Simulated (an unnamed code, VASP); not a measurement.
**Cross-check of WS2 (Tungstenite) between VASP and the unnamed code**

Aim: how closely do two programs agree when they are given the same cell, functional and k mesh?

Calculated with the unnamed code; plane waves, with VASP 6.6.1 beside it; single point at PBEsol.

## 1. Set-up

The structure is trigonal, space group R3m (No. 160). Conventional cell: a = 3.158 Å, b = 3.158 Å, c = 18.490 Å, α = 90.00°, β = 90.00°, γ = 120.00°. Nearest to W lie 6 S at 2.39 to 2.42 Å. S has 3 W at 2.42 Å nearest. Nearest to S lie 3 W at 2.39 Å. Farther neighbours and most contacts between anions are not listed.

## 2. The unnamed code: single point, PBEsol

The unnamed code runs on its default PAW (the set named soft_2) files.

With cell and atoms fixed, the geometry can't cause a difference; cores, projectors, grids and the points listed under the comparison can.

The input, input.yaml:

```yaml
crystal:
  lattice:
    - [1.579, 0.9116360751, 6.1633333333]
    - [-1.579, 0.9116360751, 6.1633333333]
    - [0.0, -1.8232721501, 6.1633333333]
  atoms:
    - { symbol: W, position: [0.0, 0.0, 0.0] }
    - { symbol: S, position: [0.581, 0.581, 0.581] }
    - { symbol: S, position: [0.7503, 0.7503, 0.7503] }
hamiltonian:
  xc: pbesol
  pseudopotentials: { kind: paw }
kpoints:
  mp_grid: { grid: [12, 12, 12] }
scf:
  occupations: { method: gaussian, width: 0.05 }
  n_extra_bands: 4
output:
  forces: true
  stress: true
  eigenvalues: true
```

On the command line:

```bash
dft run input.yaml --threads 2 --pin off --max-ram 4608MiB --backend cpu --events-out ev --progress --plain --runs-dir out
```

Numbers of over 12 decimals in the logs are rounded to 6 here.

Log:

```text
basis.fft_grid_basis auto: the FFT boxes are laid along the combinations [[1, 0, -1], [0, 1, -1], [0, 0, 1]] of the cell's own vectors, 3.158, 3.158 and 6.427 Å long. The dense box has 24×24×45 points. Along the cell's own vectors, as sized, it would have 45×45×45, 3.52 times as many. Of the 6 symmetry operations that the crystal satisfies within crystal.symmetry.tolerance (time reversal apart; of a slab, those that  [...]
scf.n_extra_bands = 4 over 13 filled bands (N_el = 26.0): the run solves 17 bands
Engine: dft, aarch64-unknown-linux-gnu
Pseudopotentials: kind: paw
Pseudopotential: W, paw, valence charge 14, recommended cutoff 420 eV (normal), W.paw
Pseudopotential: S, paw, valence charge 6, recommended cutoff 420 eV (normal), S.paw
Functional definition: PBEsol
  exchange = pbesol_x
  correlation = pbesol_c
Crystal: 3 atoms, lattice volume = 53.232 Å³
Basis set: ecut = 420 eV, 1011 PW (Γ), FFT grids on a1−a3, a2−a3, a3, exchange–correlation on 48×48×90 points (8 copies of the dense FFT grid, shifted against one another)
Bands: 17, of which v1, the nominal top of the filled ones, is band 13 counted from 1 (12 counted from 0)
Symmetry: 6 space group operations
Space group: R3m (ITA 160), of the structure as read, at distance tolerance 3.8e-5 Å
k-points: 189 of 1728 (time reversal used)
Non-local potential: W, projectors of the file, l = 0: 3, l = 1: 2, l = 2: 2, l = 3: 1
Non-local potential: S, projectors of the file, l = 0: 2, l = 1: 2, l = 2: 2
PAW form: soft (Blöchl's): semilocal exchange-correlation on the pseudo side does not see the compensation charge
PAW frozen core: W, regenerated for the run's functional, and the local potential with it (the file was generated under x = pbe(κ = 0.804, μ = 0.219515), c = pbe(β = 0.066725))
PAW frozen core: S, regenerated for the run's functional, and the local potential with it (the file was generated under x = pbe(κ = 0.804, μ = 0.219515), c = pbe(β = 0.066725))
PAW one-centre angular grid: W, 590 points (default); XC on 64 Gauss nodes
PAW one-centre angular grid: S, 110 points (default); XC on 64 Gauss nodes
Initial density: superposition of atomic densities (neutral atoms: chi_scale 0, normalization atom), corrected by the library's trained network
Initial wavefunctions: pseudopotential atomic-orbital guess
Functional: x = pbesol(κ = 0.804, μ = 0.123457), c = pbesol(β = 0.046)
SCF iter   1: F=—  HF=-12029.071802 eV  |F-HF|=—  |Δ(HF+E_count)|=         —  Δρ=8.31e-3  dr2=5.81e-2  ethr=1.77e-3  ⟨swp⟩=5.9  Hψ=18512  notcnv=0
preconditioner: auto → none  [insulator: Δε(μ)=0.975 eV  Ē_g=8.788 eV  σ=0.050 eV  W_gap=1.00  n_scr=16 (ndim 8)  ℏωp=21.6 eV  f_vac=0.015  D(μ)=0.00/eV (n_scr^D=0)  ε∞_Penn≈7.0]
SCF iter   2: F=—  HF=-12029.090479 eV  |F-HF|=—  |Δ(HF+E_count)|=   1.87e-2  Δρ=9.33e-3  dr2=1.60e-1  ethr=2.24e-4  ⟨swp⟩=3.4  Hψ=7572  notcnv=0  recentre
SCF iter   3: F=—  HF=-12029.064852 eV  |F-HF|=—  |Δ(HF+E_count)|=   2.56e-2  Δρ=3.61e-3  dr2=5.87e-3  ethr=2.24e-4  ⟨swp⟩=3.0  Hψ=5661  notcnv=0
SCF iter   4: F=—  HF=-12029.065859 eV  |F-HF|=—  |Δ(HF+E_count)|=   1.01e-3  Δρ=1.03e-3  dr2=1.90e-4  ethr=2.26e-5  ⟨swp⟩=2.1  Hψ=4918  notcnv=0
SCF iter   5: F=—  HF=-12029.066105 eV  |F-HF|=—  |Δ(HF+E_count)|=   2.45e-4  Δρ=2.56e-4  dr2=4.11e-5  ethr=7.32e-7  ⟨swp⟩=2.0  Hψ=4615  notcnv=0
SCF iter   6: F=—  HF=-12029.066101 eV  |F-HF|=—  |Δ(HF+E_count)|=   4.11e-6  Δρ=1.20e-4  dr2=1.24e-5  ethr=1.58e-7  ⟨swp⟩=2.0  Hψ=4673  notcnv=0
SCF iter   7: F=—  HF=-12029.066101 eV  |F-HF|=—  |Δ(HF+E_count)|=   2.08e-7  Δρ=4.60e-5  dr2=1.54e-6  ethr=4.79e-8  ⟨swp⟩=2.0  Hψ=4261  notcnv=0
SCF iter   8: F=-12029.066101 eV  HF=-12029.066101 eV  |F-HF|=5.09e-9  |Δ(HF+E_count)|=   2.62e-7  Δρ=8.78e-6  dr2=4.03e-8  ethr=3.85e-10  ⟨swp⟩=4.2  Hψ=14670  notcnv=0
SCF 1 converged in 8 iterations: F = -12029.066101 eV  dr2 = 4.03e-8
  greatest PAW one-centre occupation: 1.000 electrons in one spin orbital (limit 2), on the W atom at site 0 (counted from 0), in its partial waves of l = 0
SCF converged after 8 iterations
Free energy (F): -12029.066101 eV
Harris-Foulkes:  -12029.066101 eV  (|F-HF|=5.09e-9)
Internal energy: -12029.066101 eV  (E = F + TS)
E sigma→0 (E₀):  -12029.066101 eV
Fermi energy:    12.140755 eV
--- Per-component energies (eV) ---
  E_band       = -189.022742
  E_kinetic    = 666.615757
  E_local      = -1759.405369  (includes V_loc(G=0)·N_el)
  E_nonlocal   = 60.347171
  E_hartree    = 697.895400
  E_xc         = -458.678234
  E_vxc        = -414.970126  (∫ρ·V_xc dr)
  E_paw        = -9604.506994  (= ΣΔE_a)
  E_vpaw       = -137.400194  (= ΣTr[D̂ρ^β])
  E_aug_tail   = -0.000066  (compensation charges beyond the density's cutoff)
  E_ewald      = -1631.679458
  E_core_change = 0.345691  (= ΣΔE_core)
  E_smearing   = -0.000000  (= −TS)
  E_closure    = 0.000000  (closes the sum)
  Σ components = -12029.066101   (vs F -12029.066101, Δ=0.00e0)
--- Forces (eV/Å), atoms counted from 1 ---
  atom   1  W      0.00000000    -0.00000000    -0.59939991
  atom   2  S      0.00000000     0.00000000     0.36869498
  atom   3  S      0.00000000     0.00000000     0.23084710
  max |Σ_I F_I| component: 1.42e-4 eV/Å
--- Stress (GPa, compression-positive) ---
       -0.973627       0.000000      -0.000000
        0.000000      -0.973627       0.000000
        0.000000       0.000000       0.067085
  P = ⅓ Tr σ = -0.6267 GPa (-6.267 kbar)
--- Band table (eV; the first three rows and the last of 189) ---
  k-point 0: bands = [... 9 lower, 9.3572, 9.3572, 10.0914, 10.4195, 13.8316, 13.8316, 14.1955, 14.1955]
  k-point 1: bands = [... 9 lower, 8.8961, 9.1696, 10.1889, 10.5059, 13.6963, 13.9045, 13.9691, 14.1721]
  k-point 2: bands = [... 9 lower, 8.5176, 8.7576, 10.0902, 10.4227, 13.1496, 13.8293, 14.0155, 14.5728]
  k-point 188: bands = [... 9 lower, 8.0824, 9.3896, 9.3896, 11.6569, 13.9473, 13.9473, 14.0341, 14.0341]
```

Wall time 10 s (2 threads of Arm Neoverse V1, shared host); peak memory 0.46 GiB.

In the SCF lines HF is the Harris–Foulkes energy and dr2 the Hartree energy of the density residual, in eV; the loop may stop once dr2 is under the threshold and the program's other checks hold. Hψ counts applications of the Hamiltonian.

The run ends at a pressure of -0.63 GPa, with forces up to 0.60 eV/Å.

## 3. VASP: single point, PBEsol

The same cell, functional, mesh and smearing now go to VASP, with its own data sets and cutoff.

Lines of VASP's logs that name or quote its potential files are left out.

The input, INCAR:

```
SYSTEM = WS2
PREC = Accurate
ENCUT = 400
EDIFF = 1E-05
NELM = 100
ISMEAR = 0
SIGMA = 0.05
LREAL = .FALSE.
ALGO = Normal
GGA = PS
NBANDS = 15
LASPH = .TRUE.
LORBIT = 11
LWAVE = .FALSE.
LCHARG = .FALSE.
KPAR = 4
```

The input, POSCAR:

```
WS2
1.0
    1.5790000000      0.9116360751      6.1633333333
   -1.5790000000      0.9116360751      6.1633333333
    0.0000000000     -1.8232721501      6.1633333333
W S
1 2
Direct
    0.0000000000      0.0000000000      0.0000000000
    0.5810000000      0.5810000000      0.5810000000
    0.7503000000      0.7503000000      0.7503000000
```

The input, KPOINTS:

```
Automatic mesh
0
Gamma
12 12 12
0 0 0
```

The projector-augmented-wave data sets are W and S (PBE family, release 64).

On the command line:

```bash
mpirun -np 4 vasp_std
```

Log:

```text
[banner, memory and clock lines left out]
running    4 mpi-ranks, on    1 nodes
 distrk:  each k-point on    1 cores,    4 groups
 distr:  one band on    1 cores,    1 groups

 POSCAR found type information on POSCAR W S
 POSCAR found :  2 types and       3 ions
|                                                                             |
|               ----> ADVICE to this user running VASP <----                  |
|                                                                             |
|     You enforced a specific xc type in the INCAR file but a different       |
|     [... a line on the potential file left out ...]
|     I HOPE YOU KNOW WHAT YOU ARE DOING!                                     |
|                                                                             |

 LDA part: xc-table for (Slater+PW92), standard interpolation
 POSCAR, INCAR and KPOINTS ok, starting setup
 FFT: planning ... GRIDC
 FFT: planning ... GRID_SOFT
 FFT: planning ... GRID
 WAVECAR not read
 entering main loop
       N       E                     dE             d eps       ncg     rms          rms(c)
DAV:   1     0.606758246081E+02    0.60676E+02   -0.69038E+03  5854   0.843E+02
DAV:   2    -0.224073801578E+02   -0.83083E+02   -0.78304E+02  7432   0.206E+02
DAV:   3    -0.266079722498E+02   -0.42006E+01   -0.41683E+01  7547   0.464E+01
DAV:   4    -0.266581643171E+02   -0.50192E-01   -0.50169E-01  7294   0.568E+00
DAV:   5    -0.266591579496E+02   -0.99363E-03   -0.99356E-03  7931   0.779E-01    0.290E+01
DAV:   6    -0.255312613037E+02    0.11279E+01   -0.28364E+00  8559   0.124E+01    0.126E+01
DAV:   7    -0.253765999889E+02    0.15466E+00   -0.86673E-01  6223   0.758E+00    0.675E+00
DAV:   8    -0.253210583910E+02    0.55542E-01   -0.13972E-01  7399   0.309E+00    0.105E+00
DAV:   9    -0.253194784082E+02    0.15800E-02   -0.15646E-02  7112   0.922E-01    0.532E-01
DAV:  10    -0.253187258215E+02    0.75259E-03   -0.66281E-03  7353   0.528E-01    0.176E-01
DAV:  11    -0.253186408773E+02    0.84944E-04   -0.77236E-04  7434   0.192E-01    0.627E-02
DAV:  12    -0.253186469492E+02   -0.60718E-05   -0.21107E-05  6443   0.407E-02
   1 F= -.25318647E+02 E0= -.25318647E+02  d E =-.436438E-13
```

OUTCAR, selected parts (step 3):

```text
ion  position               nearest neighbor table
   1  0.000  0.000  0.000-   3 2.39   3 2.39   3 2.39   2 2.42   2 2.42   2 2.42
   2  0.581  0.581  0.581-   1 2.42   1 2.42   1 2.42
   3  0.750  0.750  0.750-   1 2.39   1 2.39   1 2.39

  LATTYP: Found a trigonal (rhomboedric) cell.
 ALAT       =     6.4273633094
 COS(alpha) =     0.8792940837

 Subroutine GETGRP returns: Found  6 space group operations
 (whereof  6 operations were pure point group operations)

The static configuration has the point symmetry C_3v.

 Found    189 irreducible k-points:

   k-points           NKPTS =    189   k-points in BZ     NKDIM =    189   number of bands    NBANDS=     15

   dimension x,y,z NGX =    42 NGY =   42 NGZ =   42
   dimension x,y,z NGXF=    84 NGYF=   84 NGZF=   84

   ENCUT  =  400.0 eV  29.40 Ry    5.42 a.u.  10.48 10.48 10.48*2*pi/ulx,y,z

   NELECT =      18.0000    total number of electrons

 k-points in reciprocal lattice and weights: Automatic mesh
   0.00000000  0.00000000  0.00000000       0.001
   0.08333333  0.00000000  0.00000000       0.003
   0.16666667  0.00000000  0.00000000       0.003
   0.25000000  0.00000000  0.00000000       0.003
   0.33333333  0.00000000  0.00000000       0.003
   0.41666667  0.00000000  0.00000000       0.003
   0.50000000  0.00000000  0.00000000       0.002
   0.08333333  0.08333333  0.00000000       0.003
   0.16666667  0.08333333  0.00000000       0.007
[...]
-0.41666667  0.50000000  0.41666667       0.003
   0.50000000  0.50000000  0.50000000       0.001

 average (electrostatic) potential at core
       1 -39.6599       2 -85.7884       3 -85.8024

 E-fermi :   6.5227

 k-point     1 :       0.0000    0.0000    0.0000
  band No.  band energies     occupation
    ...
      5       2.7718      2.00000
      6       4.0357      2.00000
      7       4.0357      2.00000
      8       4.7637      2.00000
      9       5.0807      2.00000
     10       8.5094      0.00000
     11       8.5094      0.00000
     12       8.8686      0.00000
     13       8.8686      0.00000
     14      11.0407      0.00000
    ...

 k-point     2 :       0.0833    0.0000    0.0000
  band No.  band energies     occupation
    ...
      5       2.8891      2.00000
      6       3.5758      2.00000
      7       3.8478      2.00000
      8       4.8554      2.00000
      9       5.1679      2.00000
     10       8.3722      0.00000
     11       8.5820      0.00000
     12       8.6433      0.00000
     13       8.8463      0.00000
     14      11.5890      0.00000
    ...

 k-point     3 :       0.1667    0.0000    0.0000
  band No.  band energies     occupation
    ...
      5       2.7814      2.00000
      6       3.1921      2.00000
      7       3.4348      2.00000
      8       4.7527      2.00000
      9       5.0806      2.00000
     10       7.8234      0.00000
     11       8.5003      0.00000
     12       8.7000      0.00000
     13       9.2422      0.00000
     14      12.6534      0.00000
    ...

  Total       -0.4694236     -0.4694236     -0.0543416      0.0000000     -0.0000000      0.0000000
  in kB      -14.1287886    -14.1287886     -1.6355822      0.0000000     -0.0000000      0.0000000
  external PRESSURE =      -9.9643865 kB  Pullay stress =       0.0000000 kB

  energy-cutoff  :      400.00
  volume of cell :       53.23
      direct lattice vectors                 reciprocal lattice vectors
     1.579000000  0.911636075  6.163333333     0.316656111  0.182821491  0.054083288
    -1.579000000  0.911636075  6.163333333    -0.316656111  0.182821491  0.054083288
     0.000000000 -1.823272150  6.163333333     0.000000000 -0.365642982  0.054083288

 POSITION                                       TOTAL-FORCE (eV/Angst)
 -----------------------------------------------------------------------------------
      0.00000      0.00000      0.00000         0.000000     -0.000000     -0.605667
      0.00000      0.00000     10.74269         0.000000      0.000000      0.394372
      0.00000      0.00000     13.87305         0.000000      0.000000      0.211295
 -----------------------------------------------------------------------------------
    total drift:                                0.000000      0.000000      0.000667

  FREE ENERGIE OF THE ION-ELECTRON SYSTEM (eV)
  ---------------------------------------------------
  free  energy   TOTEN  =       -25.3186469492 eV

  energy  without entropy=      -25.3186469492  energy(sigma->0) =      -25.31864695

 total charge
# of ion       s       p       d       tot
------------------------------------------
    1        0.566   0.721   4.308   5.594
    2        1.355   2.332   0.000   3.687
    3        1.353   2.349   0.000   3.703
--------------------------------------------------
tot          3.275   5.402   4.308  12.984

[... 3 further parts left out ...]
```

This run has no spin polarisation, so a moment on W, if there is one, isn't seen. The data set W keeps the semicore shell frozen, which is cheaper and a little less accurate.

## 4. Differences

Known differences besides the potentials themselves: the data sets hold 26 valence electrons in the unnamed code (default PAW (the set named soft_2) files) and 18 in VASP; the cutoff is 420 eV in the unnamed code and 400 eV in VASP; the unnamed code makes its cores anew for this functional, VASP keeps those of its PBE data sets. Total energies have different zeros and are not compared.

The two programs side by side:

| quantity | unnamed code | VASP | difference |
| --- | --- | --- | --- |
| pressure (GPa) | -0.63 | -1.00 | +0.37 |
| gap on the k mesh (eV) | 0.972 | 0.999 | -0.027 |

Forces (eV/Å; atoms numbered as in POSCAR):

| atom | unnamed code x, y, z | VASP x, y, z |
| --- | --- | --- |
| W1 | 0.000, 0.000, -0.599 | 0.000, 0.000, -0.606 |
| S2 | 0.000, 0.000, 0.369 | 0.000, 0.000, 0.394 |
| S3 | 0.000, 0.000, 0.231 | 0.000, 0.000, 0.211 |

The forces differ by 11 meV/Å r.m.s., which is 4.4 % of the r.m.s. force of 0.25 eV/Å (both taken over all components). A gap on the mesh is an upper bound, since the band edges may lie between its points; neither run holds spin-orbit coupling, which can move the band edges of a compound of W.

## 5. Results

| Item | Value |
| --- | --- |
| r.m.s. force difference (single point, PBEsol) | 4.4 % of the r.m.s. force |

In words: The r.m.s. force difference is 4.4 % of the r.m.s. force (single point, PBEsol), beyond the 3 % picked in this series as the mark of a large difference. 2 further runs of this series are not shown here. Such differences can come from data sets, numerical settings and the points named under the comparisons, not from the functional's error against experiment.

[Lines on the potential files, build, host, timing and source positions are cut from VASP's logs without a mark.]

[Logs are printed without paths, hosts, clocks, repeated set-up lines and the standing remarks that a program may print on its own settings, such as how far it seeks lower states.]

[Hosts, paths, dates, database ids (printed as entryN), source tags and the programs' standing remarks are cut or masked in the printed files.]
